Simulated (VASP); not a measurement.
# LiPb (P1) in VASP: a series of runs

LiPb is run at these levels: PBEsol; tasks: single point.

All numbers are computed with VASP 6.6.1; they aren't measurements. Logs are shortened: lines on timing, memory, paths and dates and some standing lists are left out, and cuts for length are marked.

## 1. The cell of the first run

The typed cell holds 2 atoms: a = 3.543 Å, b = 3.343 Å, c = 3.560 Å, α = 91.14°, β = 90.06°, γ = 89.67°.

## 2. Single point, PBEsol

INCAR reads:

```
SYSTEM = LiPb
  PREC = Accurate
  ENCUT = 750
  EDIFF = 1E-6
  ISMEAR = -1
  SIGMA = 0.05
  LREAL = .FALSE.
  LASPH = .TRUE.
  NELM = 120
  ALGO = Normal
  ISIF = 2
  LWAVE = .FALSE.
  LCHARG = .FALSE.
  GGA = PS
  NBANDS = 16
  GGA_COMPAT = .FALSE.
```

KPOINTS reads:

```
Automatic mesh
0
G
  6 6 6
  0 0 0
```

POSCAR reads:

```
LiPb
1.0
    3.5427800000      0.0099600000     -0.0018100000
    0.0099600000      3.3426100000     -0.0344300000
   -0.0018100000     -0.0344300000      3.5594000000
Li Pb
1 1
Direct
    0.4970267935      0.5001860055      0.4941421255
    0.0096300000      0.0061100000      0.9961800000
```

Potentials or basis: VASP PAW PBE potentials, release 64 (Li_sv, Pb_d).

Started as:

```bash
$ cat potpaw_PBE.64/Li_sv/POTCAR potpaw_PBE.64/Pb_d/POTCAR > POTCAR
$ mpirun -np 1 vasp_std > vasp.out
```

OUTCAR:

```text
SYSTEM = LiPb
   PREC = Accurate
   ENCUT = 750
   EDIFF = 1E-6
   ISMEAR = -1
   LREAL = .FALSE.
   LASPH = .TRUE.
   NELM = 120
   ISIF = 2
   GGA = PS

 ion  position               nearest neighbor table
   1  0.497  0.500  0.494-   2 2.96   2 2.98   2 3.00   2 3.01   2 3.01   2 3.04   2 3.05   2 3.08

   2  0.010  0.006  0.996-   1 2.96   1 2.98   1 3.00   1 3.01   1 3.01   1 3.04   1 3.05   1 3.08

  LATTYP: Found a triclinic cell.
 ALAT       =     3.3428021537
 B/A-ratio  =     1.0648452445
 C/A-ratio  =     1.0598277433
 COS(alpha) =     0.0010465517
 COS(beta)  =     0.0057959646
 COS(gamma) =     0.0199727428

  Lattice vectors:

 A1 = (  -0.0099600000,  -3.3426100000,   0.0344300000)
 A2 = (  -0.0018100000,  -0.0344300000,   3.5594000000)
 A3 = (  -3.5427800000,  -0.0099600000,   0.0018100000)

Analysis of symmetry for initial positions (statically):
=====================================================================
 Subroutine PRICEL returns:
 Original cell was already a primitive cell.

 Routine SETGRP: Setting up the symmetry group for a
 triclinic supercell.

 Subroutine GETGRP returns: Found  1 space group operations
 (whereof  1 operations were pure point group operations)
 out of a pool of  2 trial point group operations.

The static configuration has the point symmetry C_1 .

Analysis of symmetry for dynamics (positions and initial velocities):
=====================================================================
 Subroutine PRICEL returns:
 Original cell was already a primitive cell.

 Routine SETGRP: Setting up the symmetry group for a
 triclinic supercell.

 Subroutine GETGRP returns: Found  1 space group operations
 (whereof  1 operations were pure point group operations)
 out of a pool of  2 trial point group operations.

The dynamic configuration has the point symmetry C_1 .

 Subroutine INISYM returns: Found  1 space group operations
 (whereof  1 operations are pure point group operations),
 and found     1 'primitive' translations

----------------------------------------------------------------------------------------

                                     Primitive cell

  volume of cell :      42.1463

  direct lattice vectors                    reciprocal lattice vectors
     3.542780000  0.009960000 -0.001810000     0.282266640 -0.000839677  0.000135414
     0.009960000  3.342610000 -0.034430000    -0.000839677  0.299199725  0.002893726
    -0.001810000 -0.034430000  3.559400000     0.000135414  0.002893726  0.280974287

  length of vectors
     3.542794463  3.342802154  3.559566977     0.282267922  0.299214897  0.280989220

  position of ions in fractional coordinates (direct lattice)
     0.497026793  0.500186005  0.494142125
     0.009630000  0.006110000  0.996180000

  ion indices of the primitive-cell ions
   primitive index   ion index
                 1           1
                 2           2

----------------------------------------------------------------------------------------

 KPOINTS: Automatic mesh

Automatic generation of k-mesh.
 Grid dimensions read from file:
 generate k-points for:    6    6    6

 Generating k-lattice:

  Cartesian coordinates                     Fractional coordinates (reciprocal lattice)
     0.047044440 -0.000139946  0.000022569     0.166666667  0.000000000  0.000000000
    -0.000139946  0.049866621  0.000482288     0.000000000  0.166666667 -0.000000000
     0.000022569  0.000482288  0.046829048     0.000000000  0.000000000  0.166666667

  Length of vectors
     0.047044654  0.049869149  0.046831537

  Shift w.r.t. Gamma in fractional coordinates (k-lattice)
     0.000000000  0.000000000  0.000000000

 Subroutine IBZKPT returns following result:
 ===========================================

 Found    112 irreducible k-points:

 Following reciprocal coordinates:
            Coordinates               Weight
  0.000000  0.000000  0.000000      1.000000
  0.166667  0.000000 -0.000000      2.000000
  0.333333  0.000000 -0.000000      2.000000
  0.500000 -0.000000  0.000000      1.000000
 -0.000000  0.166667  0.000000      2.000000
  0.166667  0.166667 -0.000000      2.000000
[... 16 lines left out ...]
  0.333333  0.000000  0.166667      2.000000
  0.500000 -0.000000  0.166667      2.000000
 [... further k-points ...]
   k-points           NKPTS =    112   k-points in BZ     NKDIM =    112   number of bands    NBANDS=     16
   number of dos      NEDOS =    301   number of ions     NIONS =      2
   total plane-waves  NPLWV =  30720
   dimension x,y,z NGX =    32 NGY =   30 NGZ =   32
   dimension x,y,z NGXF=    64 NGYF=   60 NGZF=   64
   ions per type =               1   1
   NGX,Y,Z   is equivalent  to a cutoff of  15.02, 14.92, 14.95 a.u.
   NGXF,Y,Z  is equivalent  to a cutoff of  30.03, 29.84, 29.89 a.u.
 SYSTEM =  LiPb
   PREC   = accura    normal or accurate (medium, high low for compatibility)
   ISTART =      0    job   : 0-new  1-cont  2-samecut
   ICHARG =      2    charge: 1-file 2-atom 10-const
   ISPIN  =      1    spin polarized calculation?
   LNONCOLLINEAR =      F non collinear calculations
   LSORBIT =      F    spin-orbit coupling
   LASPH  =      T    aspherical Exc in radial PAW
   ENCUT  =  750.0 eV  55.12 Ry    7.42 a.u.   7.91  7.46  7.95*2*pi/ulx,y,z
   NELM   =    120;   NELMIN=  2; NELMDL= -5     # of ELM steps
   EDIFF  = 0.1E-05   stopping-criterion for ELM
   LREAL  =      F    real-space projection
[... 7 lines left out ...]
   TEBEG  =    0.0;   TEEND  =   0.0 temperature during run
   PSTRESS=    0.0 pullay stress
   NELECT =      17.0000    total number of electrons
   NUPDOWN=      -1.0000    fix difference up-down
   EMIN   =  10.00;   EMAX   =-10.00  energy-range for DOS
   EFERMI =   0.00;   METHOD = LEGACY
   ISMEAR =    -1;   SIGMA  =   0.05  broadening in eV -4-tet -1-fermi 0-gaus
   EFERMI_NEDOS =   21; number of points for ismear=-14 and -15
   IALGO  =     38    algorithm
   IMIX   =      4    mixing-type and parameters
     AMIX     =   0.40;   BMIX     =  1.00
     AMIX_MAG =   1.60;   BMIX_MAG =  1.00
  volume/ion in A,a.u.               =      21.07       142.21
  Fermi-wavevector in a.u.,A,eV,Ry     =   1.209589  2.285792 19.906767  1.463106
  Thomas-Fermi vector in A             =   2.345162
[... 34 lines left out ...]
      3     -10.9687      2.00000
      4     -10.7322      2.00000
      5     -10.7007      2.00000
      6     -10.6998      2.00000
[... 8 lines left out ...]
     15      18.7913      0.00000
     16      19.5097      0.00000

 k-point     2 :       0.1667    0.0000   -0.0000
  band No.  band energies     occupation
      1     -40.0886      2.00000
      2     -11.0410      2.00000
      3     -10.9237      2.00000
      4     -10.7524      2.00000
      5     -10.7181      2.00000
      6     -10.6991      2.00000
[... 8 lines left out ...]
     15      17.8541      0.00000
     16      18.1321      0.00000

 k-point     3 :       0.3333    0.0000   -0.0000
  band No.  band energies     occupation
      1     -40.0879      2.00000
      2     -11.0274      2.00000
      3     -10.8243      2.00000
      4     -10.7924      2.00000
      5     -10.7544      2.00000
      6     -10.6959      2.00000
[... 8 lines left out ...]
     15      16.1948      0.00000
     16      17.2168      0.00000

 k-point     4 :       0.5000   -0.0000    0.0000
  band No.  band energies     occupation
      1     -40.0876      2.00000
      2     -11.0223      2.00000
      3     -10.8122      2.00000
      4     -10.7746      2.00000
      5     -10.7715      2.00000
      6     -10.6943      2.00000
[... 8 lines left out ...]
     15      15.8709      0.00000
     16      16.1426      0.00000

 k-point     5 :      -0.0000    0.1667    0.0000
  band No.  band energies     occupation
      1     -40.0883      2.00000
      2     -10.9657      2.00000
      3     -10.9597      2.00000
      4     -10.7355      2.00000
      5     -10.7348      2.00000
      6     -10.7273      2.00000
[... 8 lines left out ...]
     15      17.6750      0.00000
     16      18.3518      0.00000

 k-point     6 :       0.1667    0.1667   -0.0000
  band No.  band energies     occupation
      1     -40.0879      2.00000
      2     -10.9566      2.00000
      3     -10.9098      2.00000
      4     -10.7559      2.00000
      5     -10.7472      2.00000
      6     -10.7329      2.00000
[... 8 lines left out ...]
     15      16.7026      0.00000
     16      17.4162      0.00000

 k-point     7 :       0.3333    0.1667    0.0000
  band No.  band energies     occupation
      1     -40.0873      2.00000
      2     -10.9494      2.00000
      3     -10.8021      2.00000
      4     -10.7947      2.00000
      5     -10.7863      2.00000
      6     -10.7289      2.00000
[... 8 lines left out ...]
     15      17.3909      0.00000
     16      19.3666      0.00000

 k-point     8 :       0.5000    0.1667    0.0000
  band No.  band energies     occupation
      1     -40.0870      2.00000
      2     -10.9457      2.00000
      3     -10.8165      2.00000
      4     -10.8059      2.00000
      5     -10.7461      2.00000
      6     -10.7270      2.00000
[... 8 lines left out ...]
     15      18.2838      0.00000
     16      18.8783      0.00000

 k-point     9 :      -0.3333    0.1667    0.0000
  band No.  band energies     occupation
      1     -40.0873      2.00000
      2     -10.9494      2.00000
      3     -10.8009      2.00000
      4     -10.7956      2.00000
      5     -10.7865      2.00000
      6     -10.7290      2.00000
[... 8 lines left out ...]
     15      17.4641      0.00000
     16      19.4100      0.00000
[... 172 lines left out ...]
 k-point    19 :       0.3333    0.5000    0.0000
  band No.  band energies     occupation
      1     -40.0854      2.00000
      2     -10.9132      2.00000
      3     -10.8501      2.00000
      4     -10.8255      2.00000
      5     -10.7745      2.00000
      6     -10.5961      2.00000
[... 8 lines left out ...]
     15      18.1420      0.00000
     16      18.7669      0.00000

 k-point    20 :       0.5000    0.5000    0.0000
  band No.  band energies     occupation
      1     -40.0851      2.00000
      2     -10.9390      2.00000
      3     -10.8332      2.00000
      4     -10.8208      2.00000
      5     -10.7929      2.00000
      6     -10.5494      2.00000
[... 8 lines left out ...]
     15      17.0172      0.00000
     16      17.7973      0.00000

 k-point    21 :       0.0000   -0.0000    0.1667
  band No.  band energies     occupation
      1     -40.0886      2.00000
      2     -11.0433      2.00000
      3     -10.9238      2.00000
      4     -10.7512      2.00000
      5     -10.7182      2.00000
      6     -10.6984      2.00000
[... 8 lines left out ...]
     15      17.8292      0.00000
     16      18.0582      0.00000

 k-point    22 :       0.1667    0.0000    0.1667
  band No.  band energies     occupation
      1     -40.0883      2.00000
      2     -11.0247      2.00000
      3     -10.8838      2.00000
      4     -10.7727      2.00000
      5     -10.7173      2.00000
      6     -10.7156      2.00000
[... 8 lines left out ...]
     15      17.4944      0.00000
     16      18.2189      0.00000

 k-point    23 :       0.3333    0.0000    0.1667
  band No.  band energies     occupation
      1     -40.0876      2.00000
      2     -11.0039      2.00000
      3     -10.8154      2.00000
      4     -10.7884      2.00000
      5     -10.7524      2.00000
      6     -10.7127      2.00000
[... 8 lines left out ...]
     15      16.9004      0.00000
     16      18.7456      0.00000

 k-point    24 :       0.5000   -0.0000    0.1667
  band No.  band energies     occupation
      1     -40.0873      2.00000
      2     -10.9969      2.00000
      3     -10.8366      2.00000
      4     -10.7703      2.00000
      5     -10.7379      2.00000
      6     -10.7109      2.00000
[... 8 lines left out ...]
     15      16.8795      0.00000
     16      17.1673      0.00000

 [... further k-points ...]

------------------------ aborting loop because EDIFF is reached ----------------------------------------

  FORCE on cell =-STRESS in cart. coord.  units (eV):
  Direction    XX          YY          ZZ          XY          YZ          ZX
  --------------------------------------------------------------------------------------
  -------------------------------------------------------------------------------------
  Total        0.0624831      0.6556871      0.1246730     -0.0294310      0.1282508      0.0047990
  in kB        2.3752734     24.9257113      4.7393996     -1.1188085      4.8754087      0.1824321
  external PRESSURE =      10.6801281 kB  Pullay stress =       0.0000000 kB

 VOLUME and BASIS-vectors are now :
 -----------------------------------------------------------------------------
  energy-cutoff  :      750.00
  volume of cell :       42.15
      direct lattice vectors                 reciprocal lattice vectors
     3.542780000  0.009960000 -0.001810000     0.282266640 -0.000839677  0.000135414
     0.009960000  3.342610000 -0.034430000    -0.000839677  0.299199725  0.002893726
    -0.001810000 -0.034430000  3.559400000     0.000135414  0.002893726  0.280974287

 POSITION                                       TOTAL-FORCE (eV/Angst)
 -----------------------------------------------------------------------------------
      1.76494      1.65986      1.74073         0.078865      0.031420      0.015947
      0.03237     -0.01378      3.54558        -0.078865     -0.031420     -0.015947
 -----------------------------------------------------------------------------------
    total drift:                               -0.000274      0.000195     -0.000327

  FREE ENERGIE OF THE ION-ELECTRON SYSTEM (eV)
  ---------------------------------------------------
  free  energy   TOTEN  =        -6.5809848185 eV

  energy  without entropy=       -6.5758498642  energy(sigma->0) =       -6.57841734
```

It took 47 s on 1 thread of Intel Xeon Platinum 8488C (Sapphire Rapids), shared host; peak memory 0.26 GiB.

Results:

* Free energy: -6.5810 eV
* Pressure: 1.1 GPa
* Largest force: 0.086 eV/Å
* Band gap on the k mesh: zero (an odd number of electrons rules out a gap without spin polarisation)

Forces on the atoms (eV/Å):
```
Li   0.079  0.031  0.016
Pb  -0.079 -0.031 -0.016
```

Stress tensor (GPa, compression positive):
```
 0.24 -0.11  0.02
-0.11  2.49  0.49
 0.02  0.49  0.47
```

Caveat: the PAW data sets were made with another functional, which shifts forces and pressure a little; spin-orbit coupling is left out, which moves the levels of the heavy elements.

## 3. Single point, PBEsol

This run uses another cell than the first one, of 20.97 Å³/atom.

INCAR reads:

```
SYSTEM = LiPb
PREC = Accurate
ENCUT = 750
EDIFF = 1E-6
ISMEAR = -1
SIGMA = 0.05
LREAL = .False.
LASPH = .True.
NELM = 120
ALGO = Normal
ISIF = 2
LWAVE = .False.
LCHARG = .False.
GGA = PS
NBANDS = 16
GGA_COMPAT = .False.
```

KPOINTS reads:

```
regular mesh
0
Gamma
  6 6 6
  0 0 0
```

POSCAR reads:

```
LiPb
1.0
    3.5368654982      0.0099433723     -0.0018069783
    0.0099433723      3.3370296724     -0.0343725208
   -0.0018069783     -0.0343725208      3.5534577519
Li Pb
1 1
Direct
    0.4970100000      0.5061700000      0.4942000000
    0.0096300000      0.0061100000      0.9961800000
```

Potentials or basis: VASP PAW PBE potentials, release 64 (Li_sv, Pb_d).

Started as:

```bash
$ cat potpaw_PBE.64/Li_sv/POTCAR potpaw_PBE.64/Pb_d/POTCAR > POTCAR
$ mpirun -np 1 vasp_std > vasp.out
```

Run time: 46 s. Hardware: 1 thread of Intel Xeon Platinum 8488C (Sapphire Rapids), shared host; peak memory 0.26 GiB.

Results (log left out):

```yaml
Free_energy: -6.5797 eV
Pressure: 1.3 GPa
Largest_force: 0.082 eV/Å
Band_gap_on_the_k_mesh: zero (an odd number of electrons rules out a gap without spin polarisation)
```

Forces in eV/Å, atoms in the order of the input:
```
Li   0.081 -0.001  0.013
Pb  -0.081  0.001 -0.013
```

Stress tensor (GPa, compression positive):
```
 0.43 -0.13  0.02
-0.13  2.75  0.49
 0.02  0.49  0.66
```

Levels at points of the mesh, in eV from the Fermi level:
```tsv
k point	band 7	band 8	band 9	band 10	band 11	band 12
(0.00, 0.00, 0.00)	-10.93	1.71	1.82	3.22	5.44	6.09
(0.50, 0.00, 0.00)	-9.43	-4.32	4.05	5.61	6.17	6.85
(0.00, 0.50, 0.00)	-8.90	-4.27	4.51	4.62	5.79	7.17
(0.50, 0.50, 0.00)	-7.19	-3.14	-2.81	2.36	6.38	8.08
(0.00, 0.00, 0.50)	-9.47	-4.32	4.12	5.56	6.23	6.91
(0.50, 0.00, 0.50)	-7.78	-3.22	-3.19	2.04	7.44	9.08
(0.00, 0.50, 0.50)	-7.23	-3.18	-2.80	2.35	6.47	8.23
(0.50, 0.50, 0.50)	-5.66	-1.12	-0.60	-0.55	2.30	2.48
```

Caveat: the PAW data sets were made with another functional, which shifts forces and pressure a little; spin-orbit coupling is left out, which moves the levels of the heavy elements.

## 4. Single point, PBEsol

This run uses another cell than the first one, of 21.18 Å³/atom.

INCAR reads:

```
ALGO = Normal
EDIFF = 1E-6
ENCUT = 750
GGA = PS
GGA_COMPAT = F
ISIF = 2
ISMEAR = -1
LASPH = T
LCHARG = F
LREAL = F
LWAVE = F
NBANDS = 16
NELM = 120
PREC = Accurate
SIGMA = 0.05
```

KPOINTS reads:

```
k-points
0
Gamma
  6 6 6
```

POSCAR reads:

```
LiPb
1.0
    3.5486748195      0.0099765724     -0.0018130117
    0.0099765724      3.3481717573     -0.0344872880
   -0.0018130117     -0.0344872880      3.5653224735
Li Pb
1 1
Direct
    0.4970100000      0.5061700000      0.4942000000
    0.0096300000      0.0061100000      0.9961800000
```

Started as:

```bash
$ cat potpaw_PBE.64/Li_sv/POTCAR potpaw_PBE.64/Pb_d/POTCAR > POTCAR
$ mpirun -np 1 vasp_std > vasp.out
```

It took 46 s on 1 thread of Intel Xeon Platinum 8488C (Sapphire Rapids), shared host; peak memory 0.26 GiB.

The run converged. Its results:

- Free energy: -6.5826 eV
- Pressure: 0.9 GPa
- Largest force: 0.080 eV/Å
- Band gap on the k mesh: zero (an odd number of electrons rules out a gap without spin polarisation)

Forces in eV/Å, atoms in the order of the input:
```
Li   0.079 -0.001  0.013
Pb  -0.079  0.001 -0.013
```

Stress tensor (GPa, compression positive):
```
 0.05 -0.13  0.02
-0.13  2.24  0.48
 0.02  0.48  0.29
```

Levels at points of the mesh, in eV from the Fermi level:
```csv
k point,band 7,band 8,band 9,band 10,band 11,band 12
"(0.00, 0.00, 0.00)",-10.87,1.70,1.81,3.20,5.37,6.06
"(0.50, 0.00, 0.00)",-9.40,-4.28,4.01,5.55,6.10,6.82
"(0.00, 0.50, 0.00)",-8.88,-4.23,4.46,4.58,5.73,7.14
"(0.50, 0.50, 0.00)",-7.20,-3.10,-2.78,2.35,6.31,8.06
"(0.00, 0.00, 0.50)",-9.44,-4.28,4.08,5.51,6.17,6.88
"(0.50, 0.00, 0.50)",-7.77,-3.18,-3.15,2.03,7.36,9.05
"(0.00, 0.50, 0.50)",-7.24,-3.15,-2.76,2.33,6.39,8.20
"(0.50, 0.50, 0.50)",-5.70,-1.11,-0.59,-0.54,2.30,2.48
```

Caveat: the PAW data sets were made with another functional, which shifts forces and pressure a little; spin-orbit coupling is left out, which moves the levels of the heavy elements.

## 5. Summary

```csv
cell,gap on the mesh (eV),pressure (GPa),largest force (eV/Å)
"a = 3.543, b = 3.343, c = 3.560 Å, angles 91.1, 90.1, 89.7°, 2 atoms, atomic positions A",none,1.1,0.09
"a = 3.537, b = 3.337, c = 3.554 Å, angles 91.1, 90.1, 89.7°, 2 atoms, atomic positions B",none,1.3,0.08
"a = 3.549, b = 3.348, c = 3.565 Å, angles 91.1, 90.1, 89.7°, 2 atoms, atomic positions B",none,0.9,0.08
```

Alike in all rows: task single point; level PBEsol; potentials or basis VASP PAW PBE potentials, release 64 (Li_sv, Pb_d); no spin polarisation; k mesh 6 × 6 × 6; cutoff (eV) 750; smearing fermi-dirac 0.05 eV.

Caveats: the PAW data sets were made with another functional, which shifts forces and pressure a little; spin-orbit coupling is left out, which moves the levels of the heavy elements.

Total energies depend on the potentials used, so only differences within one code and one set of settings carry meaning.
